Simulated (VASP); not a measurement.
# Si4N5 (a cell with a defect) in VASP: electric field gradients with PBE

Aim: the electric field gradients of Si4N5 (a cell with a defect) with PBE.

Everything below comes from runs of VASP 6.6.1. Logs are shortened: lines on timing, memory, paths and dates and some standing lists are left out, and cuts for length are marked.

**1. The cell of the first run**

The cell holds a defect, 27 atoms: a = 7.663 Å, b = 7.663 Å, c = 5.852 Å, α = 90.00°, β = 90.00°, γ = 120.00°.

**2. Electric field gradients, PBE, collinear spin**

File INCAR:

```
PREC = Accurate
ENCUT = 520
EDIFF = 1E-8
ISMEAR = -1
SIGMA = 0.01
LREAL = F
LASPH = T
NELM = 200
ALGO = Normal
ISIF = 2
LWAVE = F
LCHARG = F
ISPIN = 2
MAGMOM = 0 0.04 0 0 0 0 0 0.04 0 0 0 0 0.01 0.07 0.01 0.03 0 0.01 0 0.02 0.05 0.01 0.04 0.01 0.02 0.02 0.01
LORBIT = 11
NUPDOWN = 1.0
GGA = PE
LEFG = T
NELECT = 121.0
NBANDS = 84
GGA_COMPAT = F
```

File KPOINTS:

```
Automatic mesh
0
Gamma
  1 1 1
  0.25 0.25 0.25
```

File POSCAR:

```
Si4N5
1.0
    7.6633883346      0.0000000000      0.0000000000
   -3.8316941673      6.6366889768      0.0000000000
    0.0000000000      0.0000000000      5.8522779955
Si N
12 15
Direct
    0.2497782798      0.8458147668      0.3749906161
    0.4146047285      0.2351392668      0.1170327005
    0.8266693403      0.5877228062      0.1218380936
    0.1096046287      0.4666440375      0.3739139911
    0.5956401488      0.7627865563      0.3734167499
    0.7681636525      0.1623713724      0.1237481083
    0.2308152318      0.8271180519      0.8753366656
    0.4164838029      0.2355288541      0.6359584432
    0.8268224049      0.5870553633      0.6296119922
    0.1759433919      0.4114384384      0.8746388752
    0.5950309316      0.7607211360      0.8735686792
    0.7687528231      0.1623565401      0.6264619176
    0.3387145983      0.6779207977      0.3726972621
    0.6687142510      0.3271780164      0.1264694634
    0.9831077833      0.6387588618      0.3760239636
    0.2933373354      0.9765180077      0.1245542735
    0.6693955890      0.6896854033      0.1270987811
    0.0298495064      0.3316966222      0.1244198441
    0.6998701528      0.0232369963      0.3747465345
    0.3358617963      0.6715576452      0.8722279032
    0.6701879945      0.3271025153      0.6303941139
    0.9709745256      0.6656959028      0.8758886321
    0.2932827190      0.9769797987      0.6261207537
    0.6683581603      0.6882492044      0.6199620027
    0.3350883171      0.3092464735      0.8761567050
    0.0310260364      0.3305287301      0.6230466119
    0.7039169000      0.0217674847      0.8746763228
```

Potentials or basis: VASP PAW PBE potentials, release 64 (Si, N).

Command:

```sh
$ cat potpaw_PBE.64/Si/POTCAR potpaw_PBE.64/N/POTCAR > POTCAR
$ mpirun -np 1 vasp_std > vasp.out
```

OUTCAR:

```text
PREC = Accurate
   ENCUT = 520
   EDIFF = 1E-8
   ISMEAR = -1
   LREAL = F
   LASPH = T
   NELM = 200
   ISIF = 2
   ISPIN = 2
   LORBIT = 11
   NUPDOWN = 1.0
   GGA = PE
   NELECT = 121.0

 ion  position               nearest neighbor table
   1  0.250  0.846  0.375-  16 1.71  23 1.72  13 1.73  15 1.86   4 2.54   7 2.93   7 2.93   2 3.00
                             8 3.01   5 3.02
   2  0.415  0.235  0.117-  14 1.71  16 1.72  25 1.74   8 2.82   3 2.96   1 3.00   6 3.03   8 3.04
                             7 3.06  10 3.11
   3  0.827  0.588  0.122-  22 1.73  17 1.73  14 1.74  15 1.83   9 2.88   2 2.96   9 2.97   7 3.06
                             6 3.06  11 3.06   5 3.08   4 3.12
   4  0.110  0.467  0.374-  13 1.69  18 1.72  26 1.72  15 1.99   1 2.54   6 2.89  12 2.89  10 3.03
                            10 3.04   3 3.12   9 3.13
   5  0.596  0.763  0.373-  13 1.74  19 1.74  17 1.74  24 1.74  11 2.93  11 2.93   1 3.02   6 3.04
                            12 3.04   3 3.08   9 3.10
   6  0.768  0.162  0.124-  27 1.73  19 1.74  18 1.76  14 1.77   4 2.89  12 2.91  12 2.94   2 3.03
                             5 3.04  11 3.05   3 3.06  10 3.09
   7  0.231  0.827  0.875-  20 1.74  22 1.74  16 1.77  23 1.77   1 2.93   1 2.93  10 3.00   8 3.05
                             9 3.06   3 3.06   2 3.06  11 3.08
   8  0.416  0.236  0.636-  21 1.71  23 1.72  25 1.74   2 2.82   9 2.95   1 3.01  12 3.02   2 3.04
                             7 3.05  10 3.11
   9  0.827  0.587  0.630-  22 1.73  21 1.74  24 1.74  15 1.82   3 2.88   8 2.95   3 2.97  11 3.05
                             7 3.06  12 3.06   5 3.10   4 3.13
  10  0.176  0.411  0.875-  20 1.74  25 1.75  18 1.75  26 1.76  11 2.98   7 3.00   4 3.03   4 3.04
                            12 3.09   6 3.09   8 3.11   2 3.11
  11  0.595  0.761  0.874-  27 1.74  20 1.75  17 1.77  24 1.77   5 2.93   5 2.93  10 2.98  12 3.04
                             6 3.05   9 3.05   3 3.06   7 3.08
  12  0.769  0.162  0.626-  27 1.73  19 1.74  26 1.76  21 1.77   4 2.89   6 2.91   6 2.94   8 3.02
                            11 3.04   5 3.04   9 3.06  10 3.09
  13  0.339  0.678  0.373-   4 1.69   1 1.73   5 1.74
  14  0.669  0.327  0.126-   2 1.71   3 1.74   6 1.77
  15  0.983  0.639  0.376-   9 1.82   3 1.83   1 1.86   4 1.99
  16  0.293  0.977  0.125-   1 1.71   2 1.72   7 1.77
  17  0.669  0.690  0.127-   3 1.73   5 1.74  11 1.77
  18  0.030  0.332  0.124-   4 1.72  10 1.75   6 1.76
  19  0.700  0.023  0.375-   6 1.74  12 1.74   5 1.74
  20  0.336  0.672  0.872-   7 1.74  10 1.74  11 1.75
  21  0.670  0.327  0.630-   8 1.71   9 1.74  12 1.77
  22  0.971  0.666  0.876-   3 1.73   9 1.73   7 1.74
  23  0.293  0.977  0.626-   1 1.72   8 1.72   7 1.77
  24  0.668  0.688  0.620-   9 1.74   5 1.74  11 1.77
  25  0.335  0.309  0.876-   2 1.74   8 1.74  10 1.75
  26  0.031  0.331  0.623-   4 1.72  10 1.76  12 1.76
  27  0.704  0.022  0.875-  12 1.73   6 1.73  11 1.74

  LATTYP: Found a hexagonal cell.
 ALAT       =     7.6633883346
 C/A-ratio  =     0.7636671587

  Lattice vectors:

 A1 = (   7.6633883346,   0.0000000000,   0.0000000000)
 A2 = (  -3.8316941673,   6.6366889768,   0.0000000000)
 A3 = (   0.0000000000,   0.0000000000,   5.8522779955)

Analysis of symmetry for initial positions (statically):
=====================================================================
 Subroutine PRICEL returns:
 Original cell was already a primitive cell.

 Routine SETGRP: Setting up the symmetry group for a
 hexagonal supercell.

 Subroutine GETGRP returns: Found  1 space group operations
 (whereof  1 operations were pure point group operations)
 out of a pool of 24 trial point group operations.

The static configuration has the point symmetry C_1 .

Analysis of symmetry for dynamics (positions and initial velocities):
=====================================================================
 Subroutine PRICEL returns:
 Original cell was already a primitive cell.

 Routine SETGRP: Setting up the symmetry group for a
 hexagonal supercell.

 Subroutine GETGRP returns: Found  1 space group operations
 (whereof  1 operations were pure point group operations)
 out of a pool of 24 trial point group operations.

The dynamic configuration has the point symmetry C_1 .

Analysis of structural, dynamic, and magnetic symmetry:
[... 191 lines left out ...]

 val. band max:        6.0099532436   @ k =   0.5000   0.2500   0.2500
 cond. band min:       6.7154444751   @ k =  -0.2500   0.5000   0.2500
 fundamental gap:      0.7054912315
 Fermi energy:         6.2632756766

 spin component 1

 k-point     1 :       0.2500    0.2500    0.2500
  band No.  band energies     occupation
      1     -11.3723      1.00000
      2     -10.9598      1.00000
      3     -10.4341      1.00000
      4     -10.0951      1.00000
      5      -9.8479      1.00000
      6      -9.6360      1.00000
[... 439 lines left out ...]
     71      12.2692      0.00000
     72      12.4075      0.00000
 Fermi energy:         5.9782364002

 spin component 2

 k-point     1 :       0.2500    0.2500    0.2500
  band No.  band energies     occupation
      1     -11.3526      1.00000
      2     -10.9184      1.00000
      3     -10.4100      1.00000
      4     -10.0679      1.00000
      5      -9.7998      1.00000
      6      -9.6063      1.00000
[... 439 lines left out ...]
     71      12.2972      0.00000
     72      12.4497      0.00000
 [bands above 72 left out]

------------------------ aborting loop because EDIFF is reached ----------------------------------------

  FORCE on cell =-STRESS in cart. coord.  units (eV):
  Direction    XX          YY          ZZ          XY          YZ          ZX
  --------------------------------------------------------------------------------------
  -------------------------------------------------------------------------------------
  Total      -24.9021045    -12.0315956    -22.3101103      2.6868940     -0.3141653      0.0772964
  in kB     -134.0446196    -64.7644324   -120.0922698     14.4631826     -1.6911088      0.4160757
  external PRESSURE =    -106.3004406 kB  Pullay stress =       0.0000000 kB

 VOLUME and BASIS-vectors are now :
 -----------------------------------------------------------------------------
  energy-cutoff  :      520.00
  volume of cell :      297.64
      direct lattice vectors                 reciprocal lattice vectors
     7.663388335  0.000000000  0.000000000     0.130490581  0.075338772  0.000000000
    -3.831694167  6.636688977  0.000000000     0.000000000  0.150677545  0.000000000
     0.000000000  0.000000000  5.852277995     0.000000000  0.000000000  0.170873633

 POSITION                                       TOTAL-FORCE (eV/Angst)
 -----------------------------------------------------------------------------------
     -1.32676      5.61341      2.19455        -0.100176     -0.144490      0.105251
      2.27630      1.56055      0.68491         0.064695      0.034633     -0.086122
      4.08311      3.90053      0.71303         0.053274     -0.078044     -0.005527
     -0.94809      3.09697      2.18825        -0.083168      0.034567      0.071477
      1.64186      5.06238      2.18534         0.010745     -0.078694      0.053763
      5.26458      1.07761      0.72421         0.024494      0.091900     -0.028468
[... 19 lines left out ...]
     -1.02872      2.19362      3.64624        -0.099306     -0.071570      0.059216
      5.31098      0.14446      5.11885        -0.023337      0.101205      0.050775
 -----------------------------------------------------------------------------------
    total drift:                                0.000376     -0.000043     -0.000179

  FREE ENERGIE OF THE ION-ELECTRON SYSTEM (eV)
  ---------------------------------------------------
  free  energy   TOTEN  =      -230.3962953068 eV

  energy  without entropy=     -230.3962953068  energy(sigma->0) =     -230.39629531

 Electric field gradients (V/A^2)
---------------------------------------------------------------------
 ion       V_xx      V_yy      V_zz      V_xy      V_xz      V_yz
---------------------------------------------------------------------
   1      23.400     6.694   -30.094    30.873     0.310     0.516
   2     -14.978   -12.870    27.847   -19.430   -35.880    17.376
   3      -1.811    -7.922     9.732     3.672    13.964    13.717
   4      56.481   -16.329   -40.152   -45.786    -0.342     0.292
   5      -2.390     3.937    -1.548     2.204     0.452    -0.442
   6      12.671     1.550   -14.221     0.381     1.861    -1.290
[... 19 lines left out ...]
  26      -5.879   -16.730    22.609    25.526    11.985    -9.877
  27     -44.477    19.571    24.906    -7.564    -0.759     0.688
---------------------------------------------------------------------

 Electric field gradients after diagonalization (V/A^2)
 (convention: |V_zz| > |V_xx| > |V_yy|)
----------------------------------------------------------------------
 ion       V_xx      V_yy      V_zz     asymmetry (V_yy - V_xx)/ V_zz
----------------------------------------------------------------------
   1     -30.102   -16.932    47.034       0.280
   2     -38.970   -18.072    57.042       0.366
   3     -16.723    -7.987    24.710       0.354
   4     -40.161   -38.411    78.573       0.022
   5      -3.267    -1.375     4.642       0.408
   6      12.807     1.650   -14.457       0.772
[... 19 lines left out ...]
  26      26.993    14.056   -41.049       0.315
  27      25.042    20.323   -45.364       0.104
----------------------------------------------------------------------

           NMR quadrupolar parameters

 Cq : quadrupolar parameter    Cq=e*Q*V_zz/h
 eta: asymmetry parameters     (V_yy - V_xx)/ V_zz
 Q  : nuclear electric quadrupole moment in mb (millibarn)
----------------------------------------------------------------------
 ion       Cq(MHz)       eta       Q (mb)
----------------------------------------------------------------------
   1       0.114       0.280       1.000
   2       0.138       0.366       1.000
   3       0.060       0.354       1.000
   4       0.190       0.022       1.000
   5       0.011       0.408       1.000
   6      -0.035       0.772       1.000
[... 19 lines left out ...]
  26      -0.099       0.315       1.000
  27      -0.110       0.104       1.000
----------------------------------------------------------------------

 total charge

# of ion       s       p       d       tot
------------------------------------------
    1        0.674   0.948   0.000   1.623
    2        0.696   0.894   0.000   1.590
    3        0.668   0.934   0.000   1.602
    4        0.678   0.943   0.000   1.621
    5        0.664   0.949   0.000   1.613
    6        0.666   0.943   0.000   1.609
[... 19 lines left out ...]
   26        1.222   2.682   0.000   3.904
   27        1.220   2.710   0.000   3.930
--------------------------------------------------
tot         26.403  51.527   0.000  77.930

 magnetization (x)

# of ion       s       p       d       tot
------------------------------------------
    1        0.000   0.000   0.000   0.001
    2        0.025   0.068   0.000   0.092
    3       -0.000  -0.000   0.000  -0.000
    4        0.000  -0.000   0.000  -0.000
    5       -0.000   0.000   0.000   0.000
    6       -0.000   0.000   0.000   0.000
[... 19 lines left out ...]
   26        0.001   0.015   0.000   0.015
   27        0.000   0.008   0.000   0.008
--------------------------------------------------
tot          0.072   0.415   0.000   0.487
```

It took 11 min on 1 thread of Intel Xeon 8481C, shared host; peak memory 0.64 GiB.

Results:

- Free energy: -230.3963 eV
- Largest force: 0.205 eV/Å
- Net moment: 1.00 μB per cell
- Site moments: Si +0.00, +0.09, -0.00, +0.01 (each value once); N +0.01, +0.06, +0.03, +0.00, +0.02, +0.04 (each value once) μB
- Largest electric field gradient by atom: Si +47.0, +57.0, +24.7, +78.6, +4.6, -14.5, -15.4, +58.3, +23.6, -10.0, -8.9, -14.3; N -42.3, -36.5, -15.5, -46.7, -45.6, -41.0, -45.8, -42.4, -36.0, -49.6, -47.1, -45.4, -59.4 (each value once) V/Å²
- Valence electrons inside the program's atomic spheres: Si 1.62, 1.59, 1.60, 1.61 (each value once); N 3.95, 3.91, 3.85, 3.92, 3.93, 3.90 (each value once)

Forces on the atoms (eV/Å):
```
Si  -0.100 -0.144  0.105
Si   0.065  0.035 -0.086
Si   0.053 -0.078 -0.006
Si  -0.083  0.035  0.071
Si   0.011 -0.079  0.054
Si   0.024  0.092 -0.028
Si  -0.085 -0.089 -0.053
Si  -0.074  0.006  0.101
Si   0.013  0.061  0.021
Si   0.011  0.026 -0.111
Si   0.005 -0.115 -0.011
Si   0.146  0.076 -0.063
N    0.033  0.002  0.026
N    0.046  0.032 -0.066
N    0.159  0.084 -0.065
N   -0.021 -0.011 -0.065
N   -0.075  0.013  0.050
N   -0.073 -0.099  0.014
N   -0.030  0.077  0.038
N   -0.018 -0.004  0.081
N   -0.012  0.008 -0.080
N    0.096  0.088 -0.037
N    0.018 -0.079  0.002
N   -0.011  0.023  0.035
N    0.025  0.009 -0.036
N   -0.099 -0.072  0.059
N   -0.023  0.101  0.051
```

Electric field gradients, principal values (V/Å²):
```tsv
atom	least	middle	greatest (by size)
1 Si	-16.932	-30.102	47.034
2 Si	-18.072	-38.970	57.042
3 Si	-7.987	-16.723	24.710
4 Si	-38.411	-40.161	78.573
5 Si	-1.375	-3.267	4.642
6 Si	1.650	12.807	-14.457
7 Si	7.163	8.262	-15.424
8 Si	-18.355	-39.957	58.312
9 Si	-7.510	-16.069	23.580
10 Si	1.437	8.532	-9.969
11 Si	3.464	5.479	-8.943
12 Si	1.965	12.334	-14.299
13 N	19.618	22.720	-42.338
14 N	11.628	24.895	-36.523
15 N	4.049	11.458	-15.508
16 N	14.677	32.030	-46.708
17 N	18.536	27.092	-45.629
18 N	14.152	26.800	-40.952
19 N	19.642	26.202	-45.845
20 N	17.252	25.102	-42.354
21 N	11.577	24.377	-35.954
22 N	23.157	26.448	-49.605
23 N	15.472	31.638	-47.110
24 N	19.057	26.324	-45.381
25 N	17.419	41.949	-59.368
26 N	14.056	26.993	-41.049
27 N	20.323	25.042	-45.364
```

Caveat: the k points lie up to 0.54 Å⁻¹ apart; the cell carries a net charge on a neutralising background, which shifts energy and pressure; the cell is charged against a uniform background, so pressure and absolute levels hang on convention; without QUAD_EFG the Cq values of the log hold for a quadrupole moment of 1 mb, not for the nuclei; the total moment is fixed, so each spin has its own Fermi level and the state may be an excited one.
